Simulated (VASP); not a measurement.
# DyAs (Fm-3m) in VASP: notebook, part 2 of 2

VASP 6.6.1. The steps go on from the part before.

## (3) Single point, PBEsol, collinear spin, ferromagnetic start

INCAR

```
SYSTEM = DyAs
ADDGRID  = .FALSE.      
ALGO     = Normal         ! electronic algorithm
EDIFF    = 1E-6           ! SCF threshold, eV
ENCUT    = 460            ! plane-wave cutoff, eV
GGA      = PS             ! functional
ISIF     = 2              ! what is computed and relaxed
ISMEAR   = 1              ! smearing method
ISPIN    = 2              ! spin polarisation
LASPH    = .TRUE.         ! aspherical terms in the spheres
LCHARG   = .FALSE.        ! write CHGCAR
LMAXMIX  = 6              ! l up to which the mixer works
LORBIT   = 11             ! projections on sites
LREAL    = .FALSE.        ! projectors in reciprocal space
LWAVE    = .FALSE.        ! write WAVECAR
MAGMOM   = 5 0            ! initial moments
NBANDS   = 24             ! bands
NELM     = 100            ! most SCF steps
PREC     = Accurate       ! precision mode
SIGMA    = 0.15           ! smearing width, eV
```

KPOINTS

```
k-points
0
G
  9 9 9
  0 0 0
```

POSCAR

```
DyAs
1.0
    0.0000000000      2.8900000000      2.8900000000
    2.8900000000      0.0000000000      2.8900000000
    2.8900000000      2.8900000000      0.0000000000
Dy As
1 1
Direct
    0.0000000000      0.0000000000      0.0000000000
    0.5000000000      0.5000000000      0.5000000000
```

Potentials or basis: VASP PAW PBE potentials, release 64 (Dy, As).

Launch:

```sh
$ cat potpaw_PBE.64/Dy/POTCAR potpaw_PBE.64/As/POTCAR > POTCAR
$ mpirun -np 1 vasp_std > vasp.out
```

OUTCAR:

```text
SYSTEM = DyAs
   EDIFF = 1E-6
   ENCUT = 460
   GGA = PS
   ISIF = 2
   ISMEAR = 1
   ISPIN = 2
   LASPH = .TRUE.
   LORBIT = 11
   LREAL = .FALSE.
   NELM = 100
   PREC = Accurate

 Found     35 irreducible k-points:

 Following reciprocal coordinates:
            Coordinates               Weight
  0.000000  0.000000  0.000000      1.000000
  0.111111  0.000000  0.000000      8.000000
  0.222222  0.000000  0.000000      8.000000
  0.333333  0.000000  0.000000      8.000000
  0.444444  0.000000  0.000000      8.000000
  0.111111  0.111111  0.000000      6.000000
   k-points           NKPTS =     35   k-points in BZ     NKDIM =     35   number of bands    NBANDS=     24
   number of dos      NEDOS =    301   number of ions     NIONS =      2
   total plane-waves  NPLWV =  27000
   dimension x,y,z NGX =    30 NGY =   30 NGZ =   30
   dimension x,y,z NGXF=    60 NGYF=   60 NGZF=   60
   ions per type =               1   1
   NGX,Y,Z   is equivalent  to a cutoff of  12.20, 12.20, 12.20 a.u.
   NGXF,Y,Z  is equivalent  to a cutoff of  24.41, 24.41, 24.41 a.u.
 SYSTEM =  DyAs
   PREC   = accura    normal or accurate (medium, high low for compatibility)
   ISTART =      0    job   : 0-new  1-cont  2-samecut
   ICHARG =      2    charge: 1-file 2-atom 10-const
   ISPIN  =      2    spin polarized calculation?
   LNONCOLLINEAR =      F non collinear calculations
   LSORBIT =      F    spin-orbit coupling
   LASPH  =      T    aspherical Exc in radial PAW
   ENCUT  =  460.0 eV  33.81 Ry    5.81 a.u.   7.15  7.15  7.15*2*pi/ulx,y,z
   NELM   =    100;   NELMIN=  2; NELMDL= -5     # of ELM steps
   EDIFF  = 0.1E-05   stopping-criterion for ELM
   LREAL  =      F    real-space projection
   EDIFFG = 0.1E-04   stopping-criterion for IOM
   NSW    =      0    number of steps for IOM
   IBRION =     -1    ionic relax: 0-MD 1-quasi-New 2-CG
   NFREE  =      0    steps in history (QN), initial steepest desc. (CG)
   ISIF   =      2    stress and relaxation
   ISYM   =      2    0-nonsym 1-usesym 2-fastsym
   POTIM  = 0.5000    time-step for ionic-motion
   TEBEG  =    0.0;   TEEND  =   0.0 temperature during run
   PSTRESS=    0.0 pullay stress
   NELECT =      25.0000    total number of electrons
   NUPDOWN=      -1.0000    fix difference up-down
   EMIN   =  10.00;   EMAX   =-10.00  energy-range for DOS
   EFERMI =   0.00;   METHOD = LEGACY
   ISMEAR =     1;   SIGMA  =   0.15  broadening in eV -4-tet -1-fermi 0-gaus
   EFERMI_NEDOS =   21; number of points for ismear=-14 and -15
   IALGO  =     38    algorithm
   IMIX   =      4    mixing-type and parameters
     AMIX     =   0.40;   BMIX     =  1.00
     AMIX_MAG =   1.60;   BMIX_MAG =  1.00
  volume/ion in A,a.u.               =      24.14       162.89
  Fermi-wavevector in a.u.,A,eV,Ry     =   1.314661  2.484348 23.515392  1.728333
  Thomas-Fermi vector in A             =   2.444898
   LORBIT       =     11    0 simple, 1 ext, 2 COOP (PROOUT), +10 PAW based schemes
   GGA     = PS    functional components
   LHFCALC =     F    Hartree Fock is set to
   AEXX    =    0.0000 exact exchange contribution
   IVDW    =     0    specifies the selected vdW correction
   LEPSILON=     F    determine dielectric tensor
   LRPA    =     F    only Hartree local field effects (RPA)
 spin polarized calculation
 Methfessel and Paxton  Order N= 1 SIGMA  =   0.15
  energy-cutoff  :      460.00
  volume of cell :       48.28
 maximum number of plane-waves:      1092
 NGX is ok and might be reduce to    30
   NGX = 15   NGY = 15   NGZ = 15

 number of electron      25.0000006 magnetization       4.8962592

 Free energy of the ion-electron system (eV)
  ---------------------------------------------------
  ext. energy  EPLUGINS =         0.00000000
  ---------------------------------------------------
  free energy    TOTEN  =       -16.08723779 eV

  energy without entropy =      -16.05991315  energy(sigma->0) =      -16.07812958

 E-fermi :   3.2149     XC(G=0): -10.5991

 val. band max:        3.2130554394   @ k =   0.4444   0.1111   0.0000
 cond. band min:       3.2175828626   @ k =   0.3333   0.2222   0.1111
 fundamental gap:      0.0045274233
 Fermi energy:         3.2148535187

 spin component 1

 k-point     1 :       0.0000    0.0000    0.0000
  band No.  band energies     occupation
      1     -43.5206      1.00000
      2     -19.1813      1.00000
      3     -19.1813      1.00000
      4     -19.1813      1.00000
      5      -7.5080      1.00000
      6      -0.5392      1.00000
[... 16 lines left out ...]
     23      18.2804      0.00000
     24      18.2804      0.00000

 k-point     2 :       0.1111    0.0000    0.0000
  band No.  band energies     occupation
      1     -43.5196      1.00000
      2     -19.2097      1.00000
      3     -19.1834      1.00000
      4     -19.1834      1.00000
      5      -7.3594      1.00000
      6      -0.5470      1.00000
[... 16 lines left out ...]
     23      16.3204      0.00000
     24      17.1306      0.00000

 k-point     3 :       0.2222    0.0000    0.0000
  band No.  band energies     occupation
      1     -43.5170      1.00000
      2     -19.2805      1.00000
      3     -19.1886      1.00000
      4     -19.1886      1.00000
      5      -6.9543      1.00000
      6      -0.5705      1.00000
[... 16 lines left out ...]
     23      14.8778      0.00000
     24      15.2429      0.00000
[... 28 lines left out ...]
 k-point     5 :       0.4444    0.0000    0.0000
  band No.  band energies     occupation
      1     -43.5121      1.00000
      2     -19.4088      1.00000
      3     -19.1985      1.00000
      4     -19.1985      1.00000
      5      -6.0031      1.00000
      6      -0.8393      1.00000
[... 16 lines left out ...]
     23      12.3804      0.00000
     24      14.9168      0.00000

 k-point     6 :       0.1111    0.1111    0.0000
  band No.  band energies     occupation
      1     -43.5192      1.00000
      2     -19.2070      1.00000
      3     -19.1900      1.00000
      4     -19.1900      1.00000
      5      -7.3179      1.00000
      6      -0.5416      1.00000
[... 16 lines left out ...]
     23      16.4366      0.00000
     24      16.4366      0.00000

 [... further k-points ...]

 spin component 2

 k-point     1 :       0.0000    0.0000    0.0000
  band No.  band energies     occupation
      1     -41.4060      1.00000
      2     -17.6674      1.00000
      3     -17.6673      1.00000
      4     -17.6673      1.00000
      5      -7.4338      1.00000
      6       3.0049      1.03179
[... 16 lines left out ...]
     23      18.8046      0.00000
     24      18.8046      0.00000

 k-point     2 :       0.1111    0.0000    0.0000
  band No.  band energies     occupation
      1     -41.4047      1.00000
      2     -17.7038      1.00000
      3     -17.6698      1.00000
      4     -17.6698      1.00000
      5      -7.2787      1.00000
      6       2.5727      1.00000
[... 16 lines left out ...]
     23      16.7932      0.00000
     24      17.6134      0.00000

 k-point     3 :       0.2222    0.0000    0.0000
  band No.  band energies     occupation
      1     -41.4014      1.00000
      2     -17.7940      1.00000
      3     -17.6760      1.00000
      4     -17.6760      1.00000
      5      -6.8582      1.00000
      6       1.3615      1.00000
[... 16 lines left out ...]
     23      15.2216      0.00000
     24      15.6908      0.00000
[... 28 lines left out ...]
 k-point     5 :       0.4444    0.0000    0.0000
  band No.  band energies     occupation
      1     -41.3953      1.00000
      2     -17.9555      1.00000
      3     -17.6875      1.00000
      4     -17.6875      1.00000
      5      -5.8817      1.00000
      6      -0.6440      1.00000
[... 16 lines left out ...]
     23      12.9334      0.00000
     24      15.2526      0.00000

 k-point     6 :       0.1111    0.1111    0.0000
  band No.  band energies     occupation
      1     -41.4043      1.00000
      2     -17.7006      1.00000
      3     -17.6780      1.00000
      4     -17.6780      1.00000
      5      -7.2360      1.00000
      6       2.2898      1.00000
[... 16 lines left out ...]
     23      16.8963      0.00000
     24      16.8963      0.00000

 [... further k-points ...]

------------------------ aborting loop because EDIFF is reached ----------------------------------------

  FORCE on cell =-STRESS in cart. coord.  units (eV):
  Direction    XX          YY          ZZ          XY          YZ          ZX
  --------------------------------------------------------------------------------------
  -------------------------------------------------------------------------------------
  Total       -0.3816182     -0.3816182     -0.3816182      0.0000000      0.0000000     -0.0000000
  in kB      -12.6653195    -12.6653195    -12.6653195      0.0000000      0.0000000     -0.0000000
  external PRESSURE =     -12.6653195 kB  Pullay stress =       0.0000000 kB

 VOLUME and BASIS-vectors are now :
 -----------------------------------------------------------------------------
  energy-cutoff  :      460.00
  volume of cell :       48.28
      direct lattice vectors                 reciprocal lattice vectors
     0.000000000  2.890000000  2.890000000    -0.173010381  0.173010381  0.173010381
     2.890000000  0.000000000  2.890000000     0.173010381 -0.173010381  0.173010381
     2.890000000  2.890000000  0.000000000     0.173010381  0.173010381 -0.173010381

 POSITION                                       TOTAL-FORCE (eV/Angst)
 -----------------------------------------------------------------------------------
      0.00000      0.00000      0.00000         0.000000      0.000000      0.000000
      2.89000      2.89000      2.89000        -0.000000      0.000000     -0.000000
 -----------------------------------------------------------------------------------
    total drift:                               -0.000000      0.000000      0.000000

  FREE ENERGIE OF THE ION-ELECTRON SYSTEM (eV)
  ---------------------------------------------------
  free  energy   TOTEN  =       -16.0872377866 eV

  energy  without entropy=      -16.0599131519  energy(sigma->0) =      -16.07812958

 total charge

# of ion       s       p       d       f       tot
--------------------------------------------------
    1        2.090   5.843   0.577   9.163  17.673
    2        1.214   1.642   0.015   0.000   2.871
--------------------------------------------------
tot          3.304   7.485   0.592   9.163  20.545

 magnetization (x)

# of ion       s       p       d       f       tot
--------------------------------------------------
    1        0.005  -0.050   0.055   4.733   4.743
    2       -0.002   0.006   0.002   0.000   0.005
--------------------------------------------------
tot          0.002  -0.043   0.057   4.733   4.748
```

Wall time 1.8 min (1 thread of Intel Xeon 6975P-C (Granite Rapids), shared host); peak memory 0.24 GiB.

These settings aren't checked as converged: the numbers below hold their error.

Results:

| Item | Value |
| --- | --- |
| Free energy | -16.0872 eV |
| Pressure | -1.3 GPa |
| Band gap on the k mesh | none (metal or under the smearing width) |
| Net moment | 4.90 μB per cell |
| Site moments | Dy +4.74; As +0.01 μB |
| Valence electrons inside the program's atomic spheres | Dy 17.67; As 2.87 |

Caveat: the magnetic or orbital state may not be the lowest; the PAW data sets were made with another functional, which shifts forces and pressure a little; spin-orbit coupling is left out, which moves the levels of the heavy elements; without U or exact exchange the f levels are misplaced, which can shift volumes.

## (4) Single point, PBEsol, collinear spin, ferromagnetic start

Changes to INCAR since step 3:

```diff
@@ -19,2 +19,2 @@
 PREC     = Accurate       ! precision mode
-SIGMA    = 0.15           ! smearing width, eV
+SIGMA    = 0.4            ! smearing width, eV
```

KPOINTS is that of step 3.

POSCAR is that of step 3.

Launch:

```sh
$ cat potpaw_PBE.64/Dy/POTCAR potpaw_PBE.64/As/POTCAR > POTCAR
$ mpirun -np 1 vasp_std > vasp.out
```

Wall time 2.4 min (1 thread of Intel Xeon 6975P-C (Granite Rapids), shared host); peak memory 0.24 GiB.

These settings aren't checked as converged: the numbers below hold their error.

What came out:

- Free energy: -15.9916 eV
- Pressure: -1.6 GPa
- Band gap on the k mesh: none (metal or under the smearing width)
- Net moment: 4.92 μB per cell
- Site moments: Dy +4.75; As +0.02 μB
- Valence electrons inside the program's atomic spheres: Dy 17.67; As 2.87

Caveat: the magnetic or orbital state may not be the lowest; the PAW data sets were made with another functional, which shifts forces and pressure a little; spin-orbit coupling is left out, which moves the levels of the heavy elements; without U or exact exchange the f levels are misplaced, which can shift volumes.

## (5) Single point, PBEsol, collinear spin, ferromagnetic start

Changes to INCAR since step 4:

```diff
@@ -19,2 +19,2 @@
 PREC     = Accurate       ! precision mode
-SIGMA    = 0.4            ! smearing width, eV
+SIGMA    = 0.2            ! smearing width, eV
```

KPOINTS is that of step 4.

POSCAR is that of step 4.

Launch:

```sh
$ cat potpaw_PBE.64/Dy/POTCAR potpaw_PBE.64/As/POTCAR > POTCAR
$ mpirun -np 1 vasp_std > vasp.out
```

Run time: 2.3 min. Hardware: 1 thread of Intel Xeon 6975P-C (Granite Rapids), shared host; peak memory 0.24 GiB.

These settings aren't checked as converged: the numbers below hold their error.

Results:

```
Free energy                                           : -16.0979 eV
Pressure                                              : -1.1 GPa
Band gap on the k mesh                                : none (metal or under the smearing width)
Net moment                                            : 4.89 μB per cell
Site moments                                          : Dy +4.75; As +0.00 μB
Valence electrons inside the program's atomic spheres : Dy 17.67; As 2.87
```

Caveat: the magnetic or orbital state may not be the lowest; the PAW data sets were made with another functional, which shifts forces and pressure a little; spin-orbit coupling is left out, which moves the levels of the heavy elements; without U or exact exchange the f levels are misplaced, which can shift volumes.

## (6) For comparison

An earlier run on the cell as given: functional PBE; potentials or basis VASP PAW PBE potentials, release 64 (Dy, As); cutoff 520 eV; k mesh 8 × 8 × 8; occupations fermi-dirac, width 0.05 eV; collinear spin, ferromagnetic start; starting moments [5.0, 0.0] μB.

- Pressure: 2.8 GPa
- Band gap on the k mesh: none (metal or under the smearing width)
- Net moment: 4.84 μB per cell
- Site moments: Dy +4.72; As -0.01 μB
- Valence electrons inside the program's atomic spheres: Dy 17.70; As 2.88
